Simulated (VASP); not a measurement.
# Band-edge properties of CsH (Pm-3m), part 3 of 6

The runs below take CsH at its given cell and follow the band edges through several levels. The start is a computed cell from the Materials Project.

VASP 6.6.1, plane waves and PAW; the level of theory is named at each step.

So far, least gap on mesh and path (eV): step 3 (bands on a dense mesh, LDA) 2.27; step 5 (bands with spin-orbit coupling, LDA, spin-orbit coupling) 2.27.

## 7. Dielectric tensor, Born charges and zone-centre modes

This step: LDA; plane waves and PAW (Cs_sv, H) (VASP 6.6.1).

Perturbation theory gives the screening, the Born charges and the zone-centre modes; it wants a tight threshold.

INCAR

```
SYSTEM = CsH
PREC = Accurate
ENCUT = 400
EDIFF = 1E-08
NELM = 100
ISMEAR = 0
SIGMA = 0.02
LREAL = .FALSE.
ALGO = Normal
GGA = CA
NBANDS = 11
LORBIT = 11
LWAVE = .FALSE.
LCHARG = .FALSE.
KPAR = 4
IBRION = 8
LEPSILON = .TRUE.
```

POSCAR

```
CsH
1.0
    3.8184090000      0.0000000000      0.0000000000
    0.0000000000      3.8184090000      0.0000000000
    0.0000000000      0.0000000000      3.8184090000
Cs H
1 1
Direct
    0.0000000000      0.0000000000      0.0000000000
    0.5000000000      0.5000000000      0.5000000000
```

KPOINTS

```
Automatic mesh
0
Gamma
10 10 10
0 0 0
```

PAW data sets: Cs_sv and H (LDA family, release 64).

On the command line:

```sh
$ mpirun -np 4 vasp_std
```

What it wrote:

```text
[... set-up lines as in an earlier step ...]
 entering main loop
       N       E                     dE             d eps       ncg     rms          rms(c)
DAV:   1     0.368367076695E+02    0.36837E+02   -0.37331E+03  1232   0.633E+02
DAV:   2    -0.304175842548E+01   -0.39878E+02   -0.38364E+02  1531   0.113E+02
DAV:   3    -0.558166821359E+01   -0.25399E+01   -0.25365E+01  1475   0.304E+01
DAV:   4    -0.559732828950E+01   -0.15660E-01   -0.15659E-01  1379   0.287E+00
DAV:   5    -0.559738612205E+01   -0.57833E-04   -0.57832E-04  1470   0.180E-01    0.323E+00
DAV:   6    -0.502588591765E+01    0.57150E+00   -0.59033E-01  1360   0.289E+00    0.130E+00
DAV:   7    -0.490087786438E+01    0.12501E+00   -0.49702E-01  1373   0.252E+00    0.503E-01
DAV:   8    -0.490732400784E+01   -0.64461E-02   -0.45737E-02  1325   0.887E-01    0.235E-01
DAV:   9    -0.490357075619E+01    0.37533E-02   -0.72830E-03  1361   0.329E-01    0.359E-02
DAV:  10    -0.490361584092E+01   -0.45085E-04   -0.82960E-04  1331   0.115E-01    0.187E-02
DAV:  11    -0.490361660120E+01   -0.76028E-06   -0.20597E-05  1325   0.174E-02    0.684E-03
DAV:  12    -0.490361524809E+01    0.13531E-05   -0.47892E-06  1435   0.876E-03    0.274E-03
DAV:  13    -0.490361527804E+01   -0.29947E-07   -0.34177E-07  1352   0.267E-03    0.141E-03
DAV:  14    -0.490361526607E+01    0.11969E-07   -0.35676E-08  1328   0.833E-04    0.444E-04
DAV:  15    -0.490361526673E+01   -0.66757E-09   -0.68936E-09   854   0.356E-04
   1 F= -.49036153E+01 E0= -.49036153E+01  d E =-.284450E-31
 Linear response reoptimize wavefunctions to high precision
DAV:   1    -0.490361526673E+01    0.95497E-11   -0.40498E-10   859   0.107E-04
 Linear response G [H, r] |phi>, progress :
  Direction:   1
       N       E                     dE             d eps       ncg     rms
RMM:   1    -0.395586629984E+02   -0.39559E+02    0.20252E+02  2564   0.555E+01
RMM:   2    -0.409633582424E+02   -0.14047E+01   -0.15438E+00  2075   0.762E+00
RMM:   3    -0.409728494559E+02   -0.94912E-02   -0.61235E-02  2134   0.106E+00
RMM:   4    -0.409731662774E+02   -0.31682E-03   -0.35056E-03  2247   0.214E-01
RMM:   5    -0.409731902978E+02   -0.24020E-04   -0.22106E-04  2264   0.427E-02
RMM:   6    -0.409731903959E+02   -0.98113E-07   -0.10946E-05  2061   0.853E-03
RMM:   7    -0.409731903665E+02    0.29375E-07   -0.99512E-07  1912   0.202E-03
RMM:   8    -0.409731903646E+02    0.18887E-08   -0.83796E-08  1816   0.435E-04
 Linear response G [H, r] |phi>, progress :
  Direction:   2
       N       E                     dE             d eps       ncg     rms
RMM:   1    -0.415602413181E+02   -0.41560E+02    0.17310E+02  2517   0.550E+01
RMM:   2    -0.432889947129E+02   -0.17288E+01   -0.16935E+00  2074   0.864E+00
RMM:   3    -0.433192784256E+02   -0.30284E-01   -0.33929E-02  2184   0.980E-01
RMM:   4    -0.433198998320E+02   -0.62141E-03   -0.22201E-03  2308   0.217E-01
RMM:   5    -0.433199604847E+02   -0.60653E-04   -0.70481E-05  2317   0.345E-02
RMM:   6    -0.433199616371E+02   -0.11524E-05   -0.27022E-06  2201   0.660E-03
RMM:   7    -0.433199616849E+02   -0.47791E-07   -0.89156E-08  1930   0.119E-03
RMM:   8    -0.433199616861E+02   -0.11837E-08    0.24820E-08  1875   0.267E-04
 Linear response G [H, r] |phi>, progress :
  Direction:   3
       N       E                     dE             d eps       ncg     rms
RMM:   1    -0.441773529270E+02   -0.44177E+02    0.89716E+01  2432   0.507E+01
RMM:   2    -0.461016698355E+02   -0.19243E+01   -0.12449E+00  2052   0.764E+00
RMM:   3    -0.461451006613E+02   -0.43431E-01   -0.19768E-02  2147   0.806E-01
RMM:   4    -0.461455008994E+02   -0.40024E-03   -0.12353E-03  2214   0.156E-01
RMM:   5    -0.461455365602E+02   -0.35661E-04   -0.43381E-05  2183   0.258E-02
RMM:   6    -0.461455373516E+02   -0.79138E-06   -0.16539E-06  2032   0.529E-03
RMM:   7    -0.461455373999E+02   -0.48336E-07   -0.61754E-08  1699   0.956E-04
RMM:   8    -0.461455374011E+02   -0.11752E-08   -0.59690E-10  1670   0.209E-04
 Linear response to external field (no local field effect), progress :
  Direction:   1
       N       E                     dE             d eps       ncg     rms          rms(c)
RMM:   1    -0.547155418137E+00   -0.54716E+00   -0.15846E+00  2824   0.264E+00
RMM:   2    -0.545395675842E+00    0.17597E-02   -0.14683E-02  2036   0.462E-01
RMM:   3    -0.545357446398E+00    0.38229E-04   -0.10019E-03  2006   0.651E-02
RMM:   4    -0.545366309401E+00   -0.88630E-05   -0.40618E-05  2090   0.101E-02
RMM:   5    -0.545366530589E+00   -0.22119E-06   -0.13423E-06  1740   0.181E-03
RMM:   6    -0.545366525137E+00    0.54522E-08   -0.95986E-08  1409   0.431E-04
 change of polarisation eV/A/(eV/A) component  1 :     1.091     0.225    -0.009
 dielectric tensor                  component  1 :     4.545     0.731    -0.030
 Linear response to external field (no local field effect), progress :
  Direction:   2
       N       E                     dE             d eps       ncg     rms          rms(c)
RMM:   1    -0.484891088046E+00   -0.48489E+00   -0.11796E+00  2827   0.259E+00
RMM:   2    -0.479230834770E+00    0.56603E-02   -0.10072E-02  2009   0.437E-01
RMM:   3    -0.479212072875E+00    0.18762E-04   -0.33031E-04  2000   0.466E-02
RMM:   4    -0.479212907936E+00   -0.83506E-06   -0.59740E-06  2077   0.515E-03
RMM:   5    -0.479212872441E+00    0.35495E-07   -0.26868E-07  1796   0.834E-04
RMM:   6    -0.479212870899E+00    0.15418E-08   -0.12342E-08  1405   0.148E-04
 change of polarisation eV/A/(eV/A) component  2 :     0.225     0.958    -0.233
 dielectric tensor                  component  2 :     0.731     4.115    -0.756
 Linear response to external field (no local field effect), progress :
  Direction:   3
       N       E                     dE             d eps       ncg     rms          rms(c)
RMM:   1    -0.412501418564E+00   -0.41250E+00   -0.95682E-01  2635   0.249E+00
RMM:   2    -0.410918867243E+00    0.15826E-02   -0.77083E-03  1997   0.374E-01
RMM:   3    -0.410922955658E+00   -0.40884E-05   -0.11849E-04  1962   0.320E-02
RMM:   4    -0.410922421550E+00    0.53411E-06   -0.38796E-06  2036   0.405E-03
RMM:   5    -0.410922400576E+00    0.20974E-07   -0.18008E-07  1675   0.641E-04
RMM:   6    -0.410922398768E+00    0.18084E-08   -0.10348E-08  1324   0.121E-04
 change of polarisation eV/A/(eV/A) component  3 :    -0.009    -0.233     0.822
 dielectric tensor                  component  3 :    -0.030    -0.756     3.671
 Linear response to external field, progress :
  Direction:   1
       N       E                     dE             d eps       ncg     rms          rms(c)
RMM:   1    -0.481517029752E+00   -0.48152E+00   -0.12403E+00  6177   0.258E+00
RMM:   2    -0.478515129852E+00    0.30019E-02   -0.10821E-02  4530   0.423E-01    0.934E-01
RMM:   3    -0.457100646955E+00    0.21414E-01   -0.23271E-02  4384   0.778E-01    0.505E-01
RMM:   4    -0.476704293851E+00   -0.19604E-01   -0.18658E-02  4401   0.706E-01    0.123E-01
RMM:   5    -0.488109358278E+00   -0.11405E-01   -0.10288E-03  4369   0.177E-01    0.170E-02
RMM:   6    -0.488270844029E+00   -0.16149E-03   -0.16785E-05  4726   0.212E-02    0.803E-03
RMM:   7    -0.488756989992E+00   -0.48615E-03   -0.18757E-06  4601   0.804E-03    0.698E-04
RMM:   8    -0.488781085079E+00   -0.24095E-04   -0.65965E-08  4841   0.100E-03    0.337E-04
RMM:   9    -0.488771722657E+00    0.93624E-05   -0.64127E-09  4936   0.503E-04    0.503E-05
RMM:  10    -0.488770647184E+00    0.10755E-05   -0.70673E-10  3707   0.633E-05    0.209E-05
RMM:  11    -0.488770306129E+00    0.34105E-06    0.23084E-09  3316   0.604E-05    0.582E-06
 change of polarisation eV/A/(eV/A) component  1 :     0.882     0.059    -0.066
 dielectric tensor                  component  1 :     3.868     0.190    -0.216
 Linear response to external field, progress :
  Direction:   2
       N       E                     dE             d eps       ncg     rms          rms(c)
RMM:   1    -0.481515519875E+00   -0.48152E+00   -0.12403E+00  6181   0.258E+00
RMM:   2    -0.478515160415E+00    0.30004E-02   -0.10822E-02  4530   0.424E-01    0.934E-01
RMM:   3    -0.457100549912E+00    0.21415E-01   -0.23271E-02  4385   0.778E-01    0.505E-01
RMM:   4    -0.476704078871E+00   -0.19604E-01   -0.18657E-02  4400   0.706E-01    0.123E-01
RMM:   5    -0.488109421548E+00   -0.11405E-01   -0.10288E-03  4363   0.177E-01    0.170E-02
RMM:   6    -0.488270787614E+00   -0.16137E-03   -0.16782E-05  4721   0.212E-02    0.803E-03
RMM:   7    -0.488756967891E+00   -0.48618E-03   -0.18761E-06  4594   0.804E-03    0.698E-04
RMM:   8    -0.488781069876E+00   -0.24102E-04   -0.65951E-08  4814   0.100E-03    0.337E-04
RMM:   9    -0.488771700658E+00    0.93692E-05   -0.66114E-09  4950   0.503E-04    0.503E-05
RMM:  10    -0.488770621153E+00    0.10795E-05    0.27251E-10  3700   0.634E-05    0.210E-05
RMM:  11    -0.488770281961E+00    0.33919E-06    0.15574E-08  3323   0.607E-05    0.597E-06
 change of polarisation eV/A/(eV/A) component  2 :     0.058     0.882    -0.066
 dielectric tensor                  component  2 :     0.189     3.868    -0.215
 Linear response to external field, progress :
  Direction:   3
       N       E                     dE             d eps       ncg     rms          rms(c)
RMM:   1    -0.481515363571E+00   -0.48152E+00   -0.12403E+00  6182   0.258E+00
RMM:   2    -0.478515091894E+00    0.30003E-02   -0.10821E-02  4529   0.423E-01    0.934E-01
RMM:   3    -0.457100598996E+00    0.21414E-01   -0.23271E-02  4383   0.778E-01    0.505E-01
RMM:   4    -0.476704213083E+00   -0.19604E-01   -0.18658E-02  4404   0.706E-01    0.123E-01
RMM:   5    -0.488109339803E+00   -0.11405E-01   -0.10288E-03  4369   0.177E-01    0.170E-02
RMM:   6    -0.488270805326E+00   -0.16147E-03   -0.16784E-05  4729   0.212E-02    0.803E-03
RMM:   7    -0.488756951660E+00   -0.48615E-03   -0.18764E-06  4593   0.804E-03    0.698E-04
RMM:   8    -0.488781062806E+00   -0.24111E-04   -0.66469E-08  4826   0.100E-03    0.337E-04
RMM:   9    -0.488771697635E+00    0.93652E-05   -0.81502E-09  4943   0.503E-04    0.502E-05
RMM:  10    -0.488770620741E+00    0.10769E-05   -0.79624E-10  3695   0.632E-05    0.210E-05
RMM:  11    -0.488770282986E+00    0.33775E-06    0.96043E-09  3278   0.605E-05    0.587E-06
 change of polarisation eV/A/(eV/A) component  3 :     0.006    -0.014     0.882
 dielectric tensor                  component  3 :     0.020    -0.045     3.868
 Linear response DOF=           2
 Linear response progress:
  Degree of freedom:   1/  2
       N       E                     dE             d eps       ncg     rms          rms(c)
RMM:   1    -0.165789864273E+00   -0.16579E+00    0.11131E-01  4743   0.193E+00
RMM:   2    -0.167907079005E+00   -0.21172E-02   -0.18639E-03  4367   0.288E-01    0.131E-02
RMM:   3    -0.167872168589E+00    0.34910E-04   -0.31641E-05  4824   0.366E-02    0.562E-03
RMM:   4    -0.167814438286E+00    0.57730E-04   -0.39838E-06  4803   0.124E-02    0.184E-03
RMM:   5    -0.167802999171E+00    0.11439E-04   -0.11362E-07  4864   0.212E-03    0.485E-04
RMM:   6    -0.167800865180E+00    0.21340E-05   -0.84059E-09  4932   0.590E-04    0.794E-05
RMM:   7    -0.167800415230E+00    0.44995E-06   -0.22858E-10  4894   0.741E-05    0.150E-05
RMM:   8    -0.167800303154E+00    0.11208E-06   -0.30216E-11  5127   0.210E-05    0.491E-06
RMM:   9    -0.167800347503E+00   -0.44349E-07    0.13736E-11  4873   0.407E-06    0.492E-07
RMM:  10    -0.167800339616E+00    0.78867E-08    0.60880E-11  3709   0.122E-06    0.170E-07
 first order change of Fermi-energy   0.57510E-03
 force on displaced ion       1 direction 1 :  -0.305  -0.000   0.000
 Born effective charge ion    1 direction 1 :   1.165   0.000   0.000
 Linear response progress:
  Degree of freedom:   2/  2
       N       E                     dE             d eps       ncg     rms          rms(c)
RMM:   1    -0.148294521197E-01   -0.14829E-01   -0.86141E-03  5298   0.292E-01
RMM:   2    -0.145688165182E-01    0.26064E-03   -0.24150E-04  4484   0.494E-02    0.616E-02
RMM:   3    -0.148499138078E-01   -0.28110E-03   -0.51458E-05  4205   0.243E-02    0.354E-02
RMM:   4    -0.154334890049E-01   -0.58358E-03   -0.69471E-05  4167   0.287E-02    0.286E-03
RMM:   5    -0.154616078584E-01   -0.28119E-04   -0.11443E-06  4547   0.540E-03    0.108E-03
RMM:   6    -0.154467317715E-01    0.14876E-04   -0.33085E-08  4362   0.771E-04    0.299E-04
RMM:   7    -0.154509939177E-01   -0.42621E-05   -0.78870E-09  4587   0.468E-04    0.378E-05
RMM:   8    -0.154510983454E-01   -0.10443E-06   -0.14942E-10  4805   0.642E-05    0.630E-06
RMM:   9    -0.154510609653E-01    0.37380E-07   -0.46476E-12  4762   0.115E-05    0.265E-06
RMM:  10    -0.154510385099E-01    0.22455E-07   -0.21472E-12  4343   0.285E-06    0.327E-07
RMM:  11    -0.154510438670E-01   -0.53571E-08   -0.26003E-12  2770   0.841E-07    0.100E-07
 first order change of Fermi-energy   0.25264E-03
 force on displaced ion       2 direction 1 :  -0.298   0.000  -0.000
 Born effective charge ion    2 direction 1 :  -1.164   0.000   0.000
 Born effective charges drift removed
 Linear response finished
```

Wall time 97 s (4 MPI ranks of AMD EPYC 7R43, shared host); peak memory 0.99 GiB.

Parts of OUTCAR (step 7):

```text
   k-points           NKPTS =     56   k-points in BZ     NKDIM =     56   number of bands    NBANDS=     11

   NELECT =      10.0000    total number of electrons

  Total       -0.6890730     -0.6890730     -0.6890730      0.0000000      0.0000000      0.0000000
  in kB      -19.8302634    -19.8302634    -19.8302634      0.0000000      0.0000000      0.0000000
  external PRESSURE =     -19.8302634 kB  Pullay stress =       0.0000000 kB

 MACROSCOPIC STATIC DIELECTRIC TENSOR (including local field effects in DFT)
 ------------------------------------------------------
           3.867929     0.000000     0.000000
          -0.000000     3.867929     0.000000
           0.000000     0.000000     3.867929
 ------------------------------------------------------

 PIEZOELECTRIC TENSOR (including local field effects)  for field in x, y, z        (C/m^2)
          XX          YY          ZZ          XY          YZ          ZX
  --------------------------------------------------------------------------------
  x     0.00000     0.00000     0.00000     0.00000     0.00000     0.00000
  y     0.00000     0.00000     0.00000     0.00000     0.00000     0.00000
  z     0.00000     0.00000     0.00000     0.00000     0.00000     0.00000

 BORN EFFECTIVE CHARGES (including local field effects) (in |e|, cummulative output)
 ---------------------------------------------------------------------------------
 ion    1
    1     1.16450     0.00000     0.00000
    2    -0.00000     1.16450    -0.00000
    3     0.00000     0.00000     1.16450
 ion    2
    1    -1.16450    -0.00000    -0.00000
    2     0.00000    -1.16450     0.00000
    3    -0.00000    -0.00000    -1.16450

 Eigenvectors and eigenvalues of the dynamical matrix
 ----------------------------------------------------

   1 f  =    8.562666 THz    53.800818 2PiTHz  285.619797 cm-1    35.412326 meV
             X         Y         Z           dx          dy          dz
      0.000000  0.000000  0.000000    -0.000000    0.087530   -0.000000
      1.909204  1.909204  1.909204    -0.000000   -0.996162    0.000000

   2 f  =    8.562666 THz    53.800818 2PiTHz  285.619797 cm-1    35.412326 meV
             X         Y         Z           dx          dy          dz
      0.000000  0.000000  0.000000    -0.000000   -0.000000   -0.087530
      1.909204  1.909204  1.909204     0.000000    0.000000    0.996162

   3 f  =    8.562666 THz    53.800818 2PiTHz  285.619797 cm-1    35.412326 meV
             X         Y         Z           dx          dy          dz
      0.000000  0.000000  0.000000     0.087530   -0.000000   -0.000000
      1.909204  1.909204  1.909204    -0.996162    0.000000    0.000000

   4 f/i=    0.009550 THz     0.060002 2PiTHz    0.318540 cm-1     0.039494 meV
             X         Y         Z           dx          dy          dz
      0.000000  0.000000  0.000000    -0.000000   -0.000000   -0.996162
      1.909204  1.909204  1.909204     0.000000    0.000000   -0.087530

   5 f/i=    0.009550 THz     0.060002 2PiTHz    0.318540 cm-1     0.039494 meV
             X         Y         Z           dx          dy          dz
      0.000000  0.000000  0.000000     0.000000   -0.996162    0.000000
      1.909204  1.909204  1.909204     0.000000   -0.087530    0.000000

   6 f/i=    0.009550 THz     0.060002 2PiTHz    0.318540 cm-1     0.039494 meV
             X         Y         Z           dx          dy          dz
      0.000000  0.000000  0.000000    -0.996162   -0.000000   -0.000000
      1.909204  1.909204  1.909204    -0.087530    0.000000    0.000000

 MACROSCOPIC STATIC DIELECTRIC TENSOR IONIC CONTRIBUTION
 ------------------------------------------------------
          14.614900    -0.000000     0.000000
          -0.000000    14.614900     0.000000
           0.000000     0.000000    14.614900
 ------------------------------------------------------

 ELASTIC MODULI CONTR FROM IONIC RELAXATION (kBar)
 Direction    XX          YY          ZZ          XY          YZ          ZX
 --------------------------------------------------------------------------------
 XX           0.0000      0.0000      0.0000      0.0000      0.0000      0.0000
 YY           0.0000      0.0000      0.0000      0.0000      0.0000      0.0000
 ZZ           0.0000      0.0000      0.0000      0.0000      0.0000      0.0000
 XY           0.0000      0.0000      0.0000      0.0000      0.0000      0.0000
 YZ           0.0000      0.0000      0.0000      0.0000      0.0000      0.0000
 ZX           0.0000      0.0000      0.0000      0.0000      0.0000      0.0000
 --------------------------------------------------------------------------------

 PIEZOELECTRIC TENSOR IONIC CONTR  for field in x, y, z        (C/m^2)
          XX          YY          ZZ          XY          YZ          ZX
  --------------------------------------------------------------------------------
  x     0.00000     0.00000     0.00000     0.00000     0.00000     0.00000
  y     0.00000     0.00000     0.00000     0.00000     0.00000     0.00000
  z     0.00000     0.00000     0.00000     0.00000     0.00000     0.00000

[... 8 parts as in an earlier step ...]

[... 3 further parts left out ...]
```

Energies printed during the response cycles are not total energies of the cell. The dielectric response converges more slowly with the mesh than energies do, so tensor and charges may still move on a finer one.

This step gave:

```
bands                     : 11
irreducible k-points      : 56
pressure of the cell      : -1.983 GPa
largest force of the cell : 0 eV/Å
Fermi energy              : 0.8282 eV
```

Electronic dielectric tensor with local fields:

```
3.87 0.00 0.00
0.00 3.87 0.00
0.00 0.00 3.87
```

Ionic part of the static dielectric tensor:

```
14.61  0.00  0.00
 0.00 14.61  0.00
 0.00  0.00 14.61
```

Born effective charge (e), principal values of the symmetric part by kind of site:

| atom | atoms with these values | low | middle | high | mean |
| --- | --- | --- | --- | --- | --- |
| Cs1 | 1 | 1.16 | 1.16 | 1.16 | 1.16 |
| H2 | 1 | -1.16 | -1.16 | -1.16 | -1.16 |

In full for H2:

```
-1.16  0.00  0.00
 0.00 -1.16  0.00
 0.00  0.00 -1.16
```

Lines of the infrared spectrum (strongest = 100):

| position (cm⁻¹) | lines merged | squared mode dipole, relative |
| --- | --- | --- |
| 286 | 3 | 100 |

Transverse limit, no LO-TO splitting. The modes at Γ (shares of kinetic energy by element, %):

| mode | frequency (cm⁻¹) | symmetry | IR | Cs % | H % |
| --- | --- | --- | --- | --- | --- |
| 1 | -0.3 | acoustic | 8.1e-7 | 99 | 1 |
| 2 | -0.3 | acoustic | 8.1e-7 | 99 | 1 |
| 3 | -0.3 | acoustic | 8.1e-7 | 99 | 1 |
| 4 | 285.6 | T1u | 1.4 | 1 | 99 |
| 5 | 285.6 | T1u | 1.4 | 1 | 99 |
| 6 | 285.6 | T1u | 1.4 | 1 | 99 |

Displacements in mode 5 (285.6 cm⁻¹), the largest set to 1:
```
Cs1  0.00  0.00 -0.01
H2   0.00  0.00  1.00
```

[end of part 3 of 6]

[Lines on the potential files, build, host, timing and source positions are cut from VASP's logs without a mark.]

[Logs are printed without paths, hosts, clocks, repeated set-up lines and the standing remarks that a program may print on its own settings, such as how far it seeks lower states.]

[Hosts, paths, dates, database ids (printed as entryN), source tags and the programs' standing remarks are cut or masked in the printed files.]

[In band tables of VASP the shares of atoms and orbitals are scaled to a sum of 1 inside the atoms' spheres.]

[Gaps and slopes under strain along one axis are those of the sampled path and mesh points; where strain splits equal valleys, another of them can be the edge.]
